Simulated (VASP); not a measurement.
# GdTl (Pm-3m) in VASP: notebook

GdTl is run at these levels: PBEsol, BLYP+D3(BJ), r2SCAN+D4; tasks: relaxation of cell and atoms.

All numbers are computed with VASP 6.6.1; they aren't measurements. Logs are shortened: lines on timing, memory, paths and dates and some standing lists are left out, and cuts for length are marked.

## 1. The cell of the first run

It takes space group Pm-3m (No. 221, cubic). Conventional cell: a = 3.814 Å, b = 3.814 Å, c = 3.814 Å, α = 90.00°, β = 90.00°, γ = 90.00°. Within 4.3 Å of Gd (site symmetry m-3m) lie 8 Tl at 3.30 Å and 6 Gd at 3.81 Å. Tl (site symmetry m-3m) has 8 Gd at 3.30 Å and 6 Tl at 3.81 Å within 4.3 Å.

## 2. Relaxation of cell and atoms, PBEsol, collinear spin, ferromagnetic start

Contents of INCAR:

```
SYSTEM = GdTl
  PREC = Accurate
  ENCUT = 600
  EDIFF = 1E-6
  ISMEAR = -1
  SIGMA = 0.1
  LREAL = .False.
  LASPH = .True.
  NELM = 150
  ALGO = Normal
  ISIF = 3
  LWAVE = .False.
  LCHARG = .False.
  ISPIN = 2
  MAGMOM = 7 0
  LORBIT = 11
  LMAXMIX = 6
  GGA = PS
  IBRION = 2
  NSW = 60
  EDIFFG = -0.01
```

Contents of KPOINTS:

```
Automatic mesh
0
Gamma
  4 4 4
  0.5 0.5 0.5
```

Contents of POSCAR:

```
GdTl
1.0
    3.8135650000      0.0000000000      0.0000000000
    0.0000000000      3.8135650000      0.0000000000
    0.0000000000      0.0000000000      3.8135650000
Gd Tl
1 1
Direct
    0.0000000000      0.0000000000      0.0000000000
    0.5000000000      0.5000000000      0.5000000000
```

Potentials or basis: VASP PAW PBE potentials, release 64 (Gd, Tl_d).

Command:

```sh
$ cat potpaw_PBE.64/Gd/POTCAR potpaw_PBE.64/Tl_d/POTCAR > POTCAR
$ mpirun -np 1 vasp_std > vasp.out
```

OUTCAR:

```text
SYSTEM = GdTl
   PREC = Accurate
   ENCUT = 600
   EDIFF = 1E-6
   ISMEAR = -1
   LREAL = .False.
   LASPH = .True.
   NELM = 150
   ISIF = 3
   ISPIN = 2
   LORBIT = 11
   GGA = PS
   IBRION = 2
   NSW = 60
   EDIFFG = -0.01

 ion  position               nearest neighbor table
   1  0.000  0.000  0.000-   2 3.30   2 3.30   2 3.30   2 3.30   2 3.30   2 3.30   2 3.30   2 3.30

   2  0.500  0.500  0.500-   1 3.30   1 3.30   1 3.30   1 3.30   1 3.30   1 3.30   1 3.30   1 3.30

  LATTYP: Found a simple cubic cell.
 ALAT       =     3.8135650000

  Lattice vectors:

 A1 = (   3.8135650000,   0.0000000000,   0.0000000000)
 A2 = (   0.0000000000,   3.8135650000,   0.0000000000)
 A3 = (   0.0000000000,   0.0000000000,   3.8135650000)

Analysis of symmetry for initial positions (statically):
=====================================================================
 Subroutine PRICEL returns:
 Original cell was already a primitive cell.

 Routine SETGRP: Setting up the symmetry group for a
 simple cubic supercell.

 Subroutine GETGRP returns: Found 48 space group operations
 (whereof 48 operations were pure point group operations)
 out of a pool of 48 trial point group operations.

The static configuration has the point symmetry O_h .

Analysis of symmetry for dynamics (positions and initial velocities):
=====================================================================
 Subroutine PRICEL returns:
 Original cell was already a primitive cell.

 Routine SETGRP: Setting up the symmetry group for a
 simple cubic supercell.

 Subroutine GETGRP returns: Found 48 space group operations
 (whereof 48 operations were pure point group operations)
 out of a pool of 48 trial point group operations.

The dynamic configuration has the point symmetry O_h .

Analysis of structural, dynamic, and magnetic symmetry:
=====================================================================
 Subroutine PRICEL returns:
 Original cell was already a primitive cell.

 Routine SETGRP: Setting up the symmetry group for a
 simple cubic supercell.

 Subroutine GETGRP returns: Found 48 space group operations
 (whereof 48 operations were pure point group operations)
 out of a pool of 48 trial point group operations.

The overall configuration has the point symmetry O_h .

 Subroutine INISYM returns: Found 48 space group operations
 (whereof 48 operations are pure point group operations),
 and found     1 'primitive' translations

----------------------------------------------------------------------------------------

                                     Primitive cell

  volume of cell :      55.4617

  direct lattice vectors                    reciprocal lattice vectors
     3.813565000  0.000000000  0.000000000     0.262221832  0.000000000  0.000000000
     0.000000000  3.813565000  0.000000000     0.000000000  0.262221832  0.000000000
     0.000000000  0.000000000  3.813565000     0.000000000  0.000000000  0.262221832

  length of vectors
     3.813565000  3.813565000  3.813565000     0.262221832  0.262221832  0.262221832

  position of ions in fractional coordinates (direct lattice)
     0.000000000  0.000000000  0.000000000
     0.500000000  0.500000000  0.500000000

  ion indices of the primitive-cell ions
   primitive index   ion index
                 1           1
                 2           2

----------------------------------------------------------------------------------------

 KPOINTS: Automatic mesh

Automatic generation of k-mesh.
 Grid dimensions read from file:
 generate k-points for:    4    4    4

 Generating k-lattice:

  Cartesian coordinates                     Fractional coordinates (reciprocal lattice)
     0.065555458  0.000000000  0.000000000     0.250000000  0.000000000  0.000000000
     0.000000000  0.065555458  0.000000000     0.000000000  0.250000000  0.000000000
     0.000000000  0.000000000  0.065555458     0.000000000  0.000000000  0.250000000

  Length of vectors
     0.065555458  0.065555458  0.065555458

  Shift w.r.t. Gamma in fractional coordinates (k-lattice)
     0.500000000  0.500000000  0.500000000

 Subroutine IBZKPT returns following result:
 ===========================================

 Found      4 irreducible k-points:

 Following reciprocal coordinates:
            Coordinates               Weight
  0.125000  0.125000  0.125000      8.000000
  0.375000  0.125000  0.125000     24.000000
  0.375000  0.375000  0.125000     24.000000
  0.375000  0.375000  0.375000      8.000000
   k-points           NKPTS =      4   k-points in BZ     NKDIM =      4   number of bands    NBANDS=     23
   number of dos      NEDOS =    301   number of ions     NIONS =      2
   total plane-waves  NPLWV =  27000
   dimension x,y,z NGX =    30 NGY =   30 NGZ =   30
   dimension x,y,z NGXF=    60 NGYF=   60 NGZF=   60
   ions per type =               1   1
   NGX,Y,Z   is equivalent  to a cutoff of  13.08, 13.08, 13.08 a.u.
   NGXF,Y,Z  is equivalent  to a cutoff of  26.16, 26.16, 26.16 a.u.
 SYSTEM =  GdTl
   PREC   = accura    normal or accurate (medium, high low for compatibility)
   ISTART =      0    job   : 0-new  1-cont  2-samecut
   ICHARG =      2    charge: 1-file 2-atom 10-const
   ISPIN  =      2    spin polarized calculation?
   LNONCOLLINEAR =      F non collinear calculations
   LSORBIT =      F    spin-orbit coupling
   LASPH  =      T    aspherical Exc in radial PAW
   ENCUT  =  600.0 eV  44.10 Ry    6.64 a.u.   7.62  7.62  7.62*2*pi/ulx,y,z
   NELM   =    150;   NELMIN=  2; NELMDL= -5     # of ELM steps
   EDIFF  = 0.1E-05   stopping-criterion for ELM
   LREAL  =      F    real-space projection
   EDIFFG = -.1E-01   stopping-criterion for IOM
   NSW    =     60    number of steps for IOM
   IBRION =      2    ionic relax: 0-MD 1-quasi-New 2-CG
   NFREE  =      1    steps in history (QN), initial steepest desc. (CG)
   ISIF   =      3    stress and relaxation
   ISYM   =      2    0-nonsym 1-usesym 2-fastsym
   POTIM  = 0.5000    time-step for ionic-motion
   TEBEG  =    0.0;   TEEND  =   0.0 temperature during run
   PSTRESS=    0.0 pullay stress
   NELECT =      31.0000    total number of electrons
   NUPDOWN=      -1.0000    fix difference up-down
   EMIN   =  10.00;   EMAX   =-10.00  energy-range for DOS
   EFERMI =   0.00;   METHOD = LEGACY
   ISMEAR =    -1;   SIGMA  =   0.10  broadening in eV -4-tet -1-fermi 0-gaus
   EFERMI_NEDOS =   21; number of points for ismear=-14 and -15
   IALGO  =     38    algorithm
   IMIX   =      4    mixing-type and parameters
     AMIX     =   0.40;   BMIX     =  1.00
     AMIX_MAG =   1.60;   BMIX_MAG =  1.00
  volume/ion in A,a.u.               =      27.73       187.14
  Fermi-wavevector in a.u.,A,eV,Ry     =   1.348541  2.548373 24.743059  1.818564
  Thomas-Fermi vector in A             =   2.476202
   LORBIT       =     11    0 simple, 1 ext, 2 COOP (PROOUT), +10 PAW based schemes
   GGA     = PS    functional components
   LHFCALC =     F    Hartree Fock is set to
   AEXX    =    0.0000 exact exchange contribution
   IVDW    =     0    specifies the selected vdW correction
   LEPSILON=     F    determine dielectric tensor
   LRPA    =     F    only Hartree local field effects (RPA)
 conjugate gradient relaxation of ions
 spin polarized calculation
  energy-cutoff  :      600.00
  volume of cell :       55.46
 maximum number of plane-waves:      1854
 NGX is ok and might be reduce to    30
   NGX = 15   NGY = 15   NGZ = 15

--------------------------------------- Ionic step        1  -------------------------------------------

 number of electron      30.9999999 magnetization       7.3365061

 Free energy of the ion-electron system (eV)
  ---------------------------------------------------
  ext. energy  EPLUGINS =         0.00000000
  ---------------------------------------------------
  free energy    TOTEN  =       -15.56698689 eV

  energy without entropy =      -15.46436664  energy(sigma->0) =      -15.51567676

------------------------ aborting loop because EDIFF is reached ----------------------------------------

  FORCE on cell =-STRESS in cart. coord.  units (eV):
  Direction    XX          YY          ZZ          XY          YZ          ZX
  --------------------------------------------------------------------------------------
  -------------------------------------------------------------------------------------
  Total       -0.4309625     -0.4309625     -0.4309625     -0.0000000     -0.0000000      0.0000000
  in kB      -12.4496348    -12.4496348    -12.4496348     -0.0000000     -0.0000000      0.0000000
  external PRESSURE =     -12.4496348 kB  Pullay stress =       0.0000000 kB
[... 57 lines left out ...]
  energy  without entropy=      -15.4730144460  energy(sigma->0) =      -15.52157178

--------------------------------------- Ionic step        3  -------------------------------------------

 number of electron      30.9999999 magnetization       7.3344991

 Free energy of the ion-electron system (eV)
  ---------------------------------------------------
  ext. energy  EPLUGINS =         0.00000000
  ---------------------------------------------------
  free energy    TOTEN  =       -15.57112382 eV

  energy without entropy =      -15.47196040  energy(sigma->0) =      -15.52154211

 E-fermi :   5.7511     XC(G=0): -10.8383

 val. band max:        5.3195507389   @ k =   0.3750   0.1250   0.1250
 cond. band min:       5.7958431682   @ k =   0.3750   0.1250   0.1250
 fundamental gap:      0.4762924294
 Fermi energy:         5.7511035108

 spin component 1

 k-point     1 :       0.1250    0.1250    0.1250
  band No.  band energies     occupation
      1     -39.5906      1.00000
      2     -16.9955      1.00000
      3     -16.9847      1.00000
      4     -16.9847      1.00000
      5      -5.9572      1.00000
      6      -5.9572      1.00000
[... 77 lines left out ...]
      6      -5.9008      1.00000
[... 15 lines left out ...]
     22       8.2489      0.00000
     23       8.2489      0.00000
 Fermi energy:         5.7511035108

 spin component 2

 k-point     1 :       0.1250    0.1250    0.1250
  band No.  band energies     occupation
      1     -36.4515      1.00000
      2     -14.7030      1.00000
      3     -14.6849      1.00000
      4     -14.6849      1.00000
      5      -5.9487      1.00000
      6      -5.9487      1.00000
[... 122 lines left out ...]
  FREE ENERGIE OF THE ION-ELECTRON SYSTEM (eV)
  ---------------------------------------------------
  free  energy   TOTEN  =       -15.5711238187 eV

  energy  without entropy=      -15.4719604027  energy(sigma->0) =      -15.52154211

 reached required accuracy - stopping structural energy minimisation

 total charge

# of ion       s       p       d       f       tot
--------------------------------------------------
    1        2.033   5.576   0.526   7.070  15.206
    2        1.087   0.677   9.597   0.000  11.361
--------------------------------------------------
tot          3.120   6.253  10.124   7.070  26.567

 magnetization (x)

# of ion       s       p       d       f       tot
--------------------------------------------------
    1       -0.001  -0.065   0.193   6.715   6.843
    2       -0.008   0.000   0.009   0.000   0.001
--------------------------------------------------
tot         -0.009  -0.064   0.202   6.715   6.844
```

Wall time 1.8 min (1 thread of Oxide Virtual Turin-like, shared host); peak memory 0.17 GiB.

What came out:

```
Free energy                                           : -15.5711 eV
Relaxed volume                                        : 27.17 Å³/atom
Relaxed cell                                          : a = 3.788 Å, b = 3.788 Å, c = 3.788 Å, α = 90.00°, β = 90.00°, γ = 90.00°
Space group after relaxing (to 0.1 Å)                 : Pm-3m (No. 221)
Energy gained by relaxing                             : 2.1 meV/atom
Ionic steps                                           : 3
Pressure after relaxing                               : 0.0 GPa
Net moment                                            : 7.33 μB per cell
Site moments                                          : Gd +6.84; Tl +0.00 μB
Valence electrons inside the program's atomic spheres : Gd 15.21; Tl 11.36
```

Step by step:
```
step  energy change (eV)  largest force (eV/Å)  pressure (GPa)  volume (Å³)
   1              0.0000                0.0000           -1.24        55.46
   2             -0.0031                0.0000            0.56        53.75
   3             -0.0041                0.0000            0.00        54.34
```

Final structure:
```xyz
2
Lattice="3.7878 0.0000 0.0000 0.0000 3.7878 0.0000 0.0000 0.0000 3.7878" Properties=species:S:1:pos:R:3 pbc="T T T"
Gd    0.0000    0.0000    0.0000
Tl    1.8939    1.8939    1.8939
```

Caveat: the k points lie up to 0.41 Å⁻¹ apart in the final cell; the PAW data sets were made with another functional, which shifts forces and pressure a little; spin-orbit coupling is left out, which moves the levels of the heavy elements; semilocal functionals describe open f shells poorly, which spoils levels, moments and volumes. The state reached can hang on the start; a lower one may exist.

## 3. Relaxation of cell and atoms, BLYP+D3(BJ), collinear spin, ferromagnetic start

Contents of INCAR:

```
SYSTEM = GdTl
PREC = Accurate
ENCUT = 600
EDIFF = 1E-7
ISMEAR = -1
SIGMA = 0.1
LREAL = .False.
LASPH = .True.
NELM = 150
ALGO = Normal
ISIF = 3
LWAVE = .False.
LCHARG = .False.
ISPIN = 2
MAGMOM = 7 0
LORBIT = 11
LMAXMIX = 6
GGA = B5
ALDAX = 1.0
AGGAX = 1.0
AGGAC = 1.0
ALDAC = 0.0
IVDW = 12
VDW_S6 = 1.0
VDW_S8 = 2.6996
VDW_A1 = 0.4298
VDW_A2 = 4.2359
IBRION = 2
NSW = 60
EDIFFG = -0.01
```

KPOINTS is that of step 2.

POSCAR is that of step 2.

Potentials or basis: VASP PAW PBE potentials, release 64 (Gd, Tl_d).

Command:

```sh
$ cat potpaw_PBE.64/Gd/POTCAR potpaw_PBE.64/Tl_d/POTCAR > POTCAR
$ mpirun -np 1 vasp_std > vasp.out
```

Wall time 4 min (1 thread of Oxide Virtual Turin-like, shared host); peak memory 0.18 GiB.

Results (log left out):

```yaml
Free_energy: -14.9973 eV
Relaxed_volume: 27.23 Å³/atom
Relaxed_cell: a = 3.790 Å, b = 3.790 Å, c = 3.790 Å, α = 90.00°, β = 90.00°, γ = 90.00°
Space_group_after_relaxing_to_0.1_Å: Pm-3m (No. 221)
Energy_gained_by_relaxing: 1.6 meV/atom
Ionic_steps: 3
Pressure_after_relaxing: 0.0 GPa
Net_moment: 7.28 μB per cell
Site_moments: Gd +6.80; Tl +0.01 μB
Valence_electrons_inside_the_program's_atomic_spheres: Gd 15.26; Tl 11.41
Dispersion_energy_per_atom: -1.100 eV
```

The path:
| step | energy change (eV) | largest force (eV/Å) | pressure (GPa) | volume (Å³) |
| --- | --- | --- | --- | --- |
| 1 | 0.0000 | 0.0000 | -0.97 | 55.46 |
| 2 | -0.0027 | 0.0000 | 0.37 | 54.12 |
| 3 | -0.0031 | 0.0000 | -0.02 | 54.46 |

Final structure:
```
Gd Tl
1.0
     3.79044    0.00000    0.00000
     0.00000    3.79044    0.00000
     0.00000    0.00000    3.79044
Gd Tl
1 1
Direct
  0.00000 0.00000 0.00000
  0.50000 0.50000 0.50000
```

Levels at points of the mesh, in eV from the Fermi level:
Spin up:
| k point | band 17 | band 18 | band 19 | band 20 | band 21 | band 22 |
| --- | --- | --- | --- | --- | --- | --- |
| (0.12, 0.12, 0.12) | -4.51 | -0.57 | -0.57 | 0.34 | 1.96 | 1.96 |
Spin down:
```
           k point  band 7  band 8  band 9  band 10  band 11  band 12  band 13  band 14  band 15  band 16
(0.12, 0.12, 0.12)  -11.65  -11.65  -11.63    -8.33     0.04     0.09     0.09     0.43     0.43     0.46
```

Caveat: the k points lie up to 0.41 Å⁻¹ apart in the final cell; the dispersion term is far too large for a dense solid, which distorts pressure and volume; the PAW data sets were made with another functional, which shifts forces and pressure a little; spin-orbit coupling is left out, which moves the levels of the heavy elements; semilocal functionals describe open f shells poorly, which spoils levels, moments and volumes.

## 4. Relaxation of cell and atoms, r2SCAN+D4, collinear spin, ferromagnetic start

POSCAR is that of step 3.

Contents of INCAR.step1:

```
SYSTEM = GdTl
PREC = Accurate
ENCUT = 600
ISMEAR = -1
SIGMA = 0.1
LREAL = .FALSE.
LASPH = .TRUE.
NELM = 150
ISPIN = 2
MAGMOM = 7 0
LMAXMIX = 6
GGA = PE
ALGO = Normal
EDIFF = 1E-4
LWAVE = .TRUE.
LCHARG = .FALSE.
```

Contents of INCAR.step2:

```
SYSTEM = GdTl
PREC = Accurate
ENCUT = 600
EDIFF = 1E-6
ISMEAR = -1
SIGMA = 0.1
LREAL = .FALSE.
LASPH = .TRUE.
NELM = 150
ALGO = Normal
ISIF = 3
LWAVE = .FALSE.
LCHARG = .FALSE.
ISPIN = 2
MAGMOM = 7 0
LORBIT = 11
LMAXMIX = 6
METAGGA = R2SCAN
LMIXTAU = .TRUE.
IVDW = 13
VDW_S6 = 1.0
VDW_S8 = 0.6018749
VDW_A1 = 0.51559235
VDW_A2 = 5.77342911
IBRION = 2
NSW = 60
EDIFFG = -0.01
ISTART = 1
```

KPOINTS is that of step 3.

Command:

```sh
$ cat potpaw_PBE.64/Gd/POTCAR potpaw_PBE.64/Tl_d/POTCAR > POTCAR
$ cp INCAR.step1 INCAR
$ mpirun -np 1 vasp_std > vasp.out
$ cp INCAR.step2 INCAR
$ mpirun -np 1 vasp_std > vasp.out
```

It took 1.9 min on 1 thread of Oxide Virtual Turin-like, shared host; peak memory 0.17 GiB.

Results (log left out):

* Free energy: -95.3717 eV
* Pressure after relaxing: 0.0 GPa
* Net moment: 7.92 μB per cell
* Site moments: Gd +7.10; Tl +0.00 μB
* Valence electrons inside the program's atomic spheres: Gd 15.20; Tl 11.35
* Dispersion energy per atom: -0.111 eV

Final structure:
```yaml
crystal:
  lattice:
    - [3.81357, 0.00000, 0.00000]
    - [0.00000, 3.81357, 0.00000]
    - [0.00000, 0.00000, 3.81357]
  atoms:
    - { symbol: Gd, position: [0.00000, 0.00000, 0.00000] }
    - { symbol: Tl, position: [0.50000, 0.50000, 0.50000] }
```

Levels at points of the mesh, in eV from the Fermi level:
Spin up:
```tsv
k point	band 17	band 18	band 19	band 20	band 21	band 22
(0.12, 0.12, 0.12)	-6.08	-1.13	-1.13	0.15	1.85	1.85
```
Spin down:
```
           k point  band 7  band 8  band 9  band 10  band 11  band 12  band 13  band 14  band 15  band 16
(0.12, 0.12, 0.12)  -12.19  -12.19  -12.17    -8.75     0.34     0.34     0.45     1.05     1.05     1.07
```

Caveat: the k points lie up to 0.41 Å⁻¹ apart in the final cell; the relaxation stopped at its first step, so nothing moved; the PAW data sets were made with another functional, which shifts forces and pressure a little; spin-orbit coupling is left out, which moves the levels of the heavy elements; semilocal functionals describe open f shells poorly, which spoils levels, moments and volumes. The state reached can hang on the start; a lower one may exist.

## 5. Overview

```tsv
level	gap on the mesh (eV)	pressure (GPa)	moment (μB)	relaxed volume (Å³/atom)
PBEsol	none	0.0	7.33	27.17
BLYP+D3(BJ)	none	0.0	7.28	27.23
r2SCAN+D4	none	0.0	7.92	-
```

Alike in all rows: task relaxation of cell and atoms; potentials or basis VASP PAW PBE potentials, release 64 (Gd, Tl_d); spin collinear, ferromagnetic start; cell relaxed; k mesh 4 × 4 × 4, shifted; cutoff (eV) 600; smearing fermi-dirac 0.1 eV.

Caveats: all runs use coarse meshes; the PAW data sets were made with another functional, which shifts forces and pressure a little; spin-orbit coupling is left out, which moves the levels of the heavy elements; semilocal functionals describe open f shells poorly, which spoils levels, moments and volumes; the dispersion term is far too large for a dense solid, which distorts pressure and volume (at least some runs); the relaxation stopped at its first step, so nothing moved (at least some runs).

Total energies depend on the potentials used, so only differences within one code and one set of settings carry meaning.

The gap in the log of VASP goes by the Fermi energy; the results here count the filled bands.